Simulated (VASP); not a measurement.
## Ga2Pt: single point with PBE

The system is Ga2Pt.

```
Ga Pt
1.0
     0.00000    2.95550    2.95550
     2.95550    0.00000    2.95550
     2.95550    2.95550    0.00000
Ga Pt
2 1
Direct
  0.25000 0.25000 0.25000
  0.75000 0.75000 0.75000
  0.00000 0.00000 0.00000
```

```json
{
  "Program": "VASP 6.6.1",
  "Task": "single point",
  "Functional": "PBE",
  "Potentials or basis": "VASP PAW PBE potentials, release 64 (Ga_d, Pt)",
  "Cutoff": "520 eV",
  "k mesh": "6 × 6 × 6",
  "Occupations": "gaussian, width 0.1 eV",
  "Spin": "no spin polarisation"
}
```

The pressure is 6.5 GPa and the band gap on the k mesh is none (metal or under the smearing width).

Levels at points of the mesh, in eV from the Fermi level:
```tsv
k point	band 15	band 16	band 17	band 18	band 19	band 20	band 21	band 22
(0.00, 0.00, 0.00)	-3.28	-3.28	0.21	5.28	5.28	5.28	5.29	5.29
(0.50, 0.00, 0.00)	-3.35	-3.17	-3.17	1.34	1.34	3.10	4.17	5.48
(0.50, 0.50, 0.00)	-3.48	-3.08	-2.82	-1.78	-1.78	1.98	4.31	10.57
```

It took 13 s on 1 thread of Intel(R) Xeon(R) 6975P-C (Granite Rapids) (shared host), peak memory 0.18 GiB.

Spin-orbit coupling is left out, which matters for the levels of Pt.
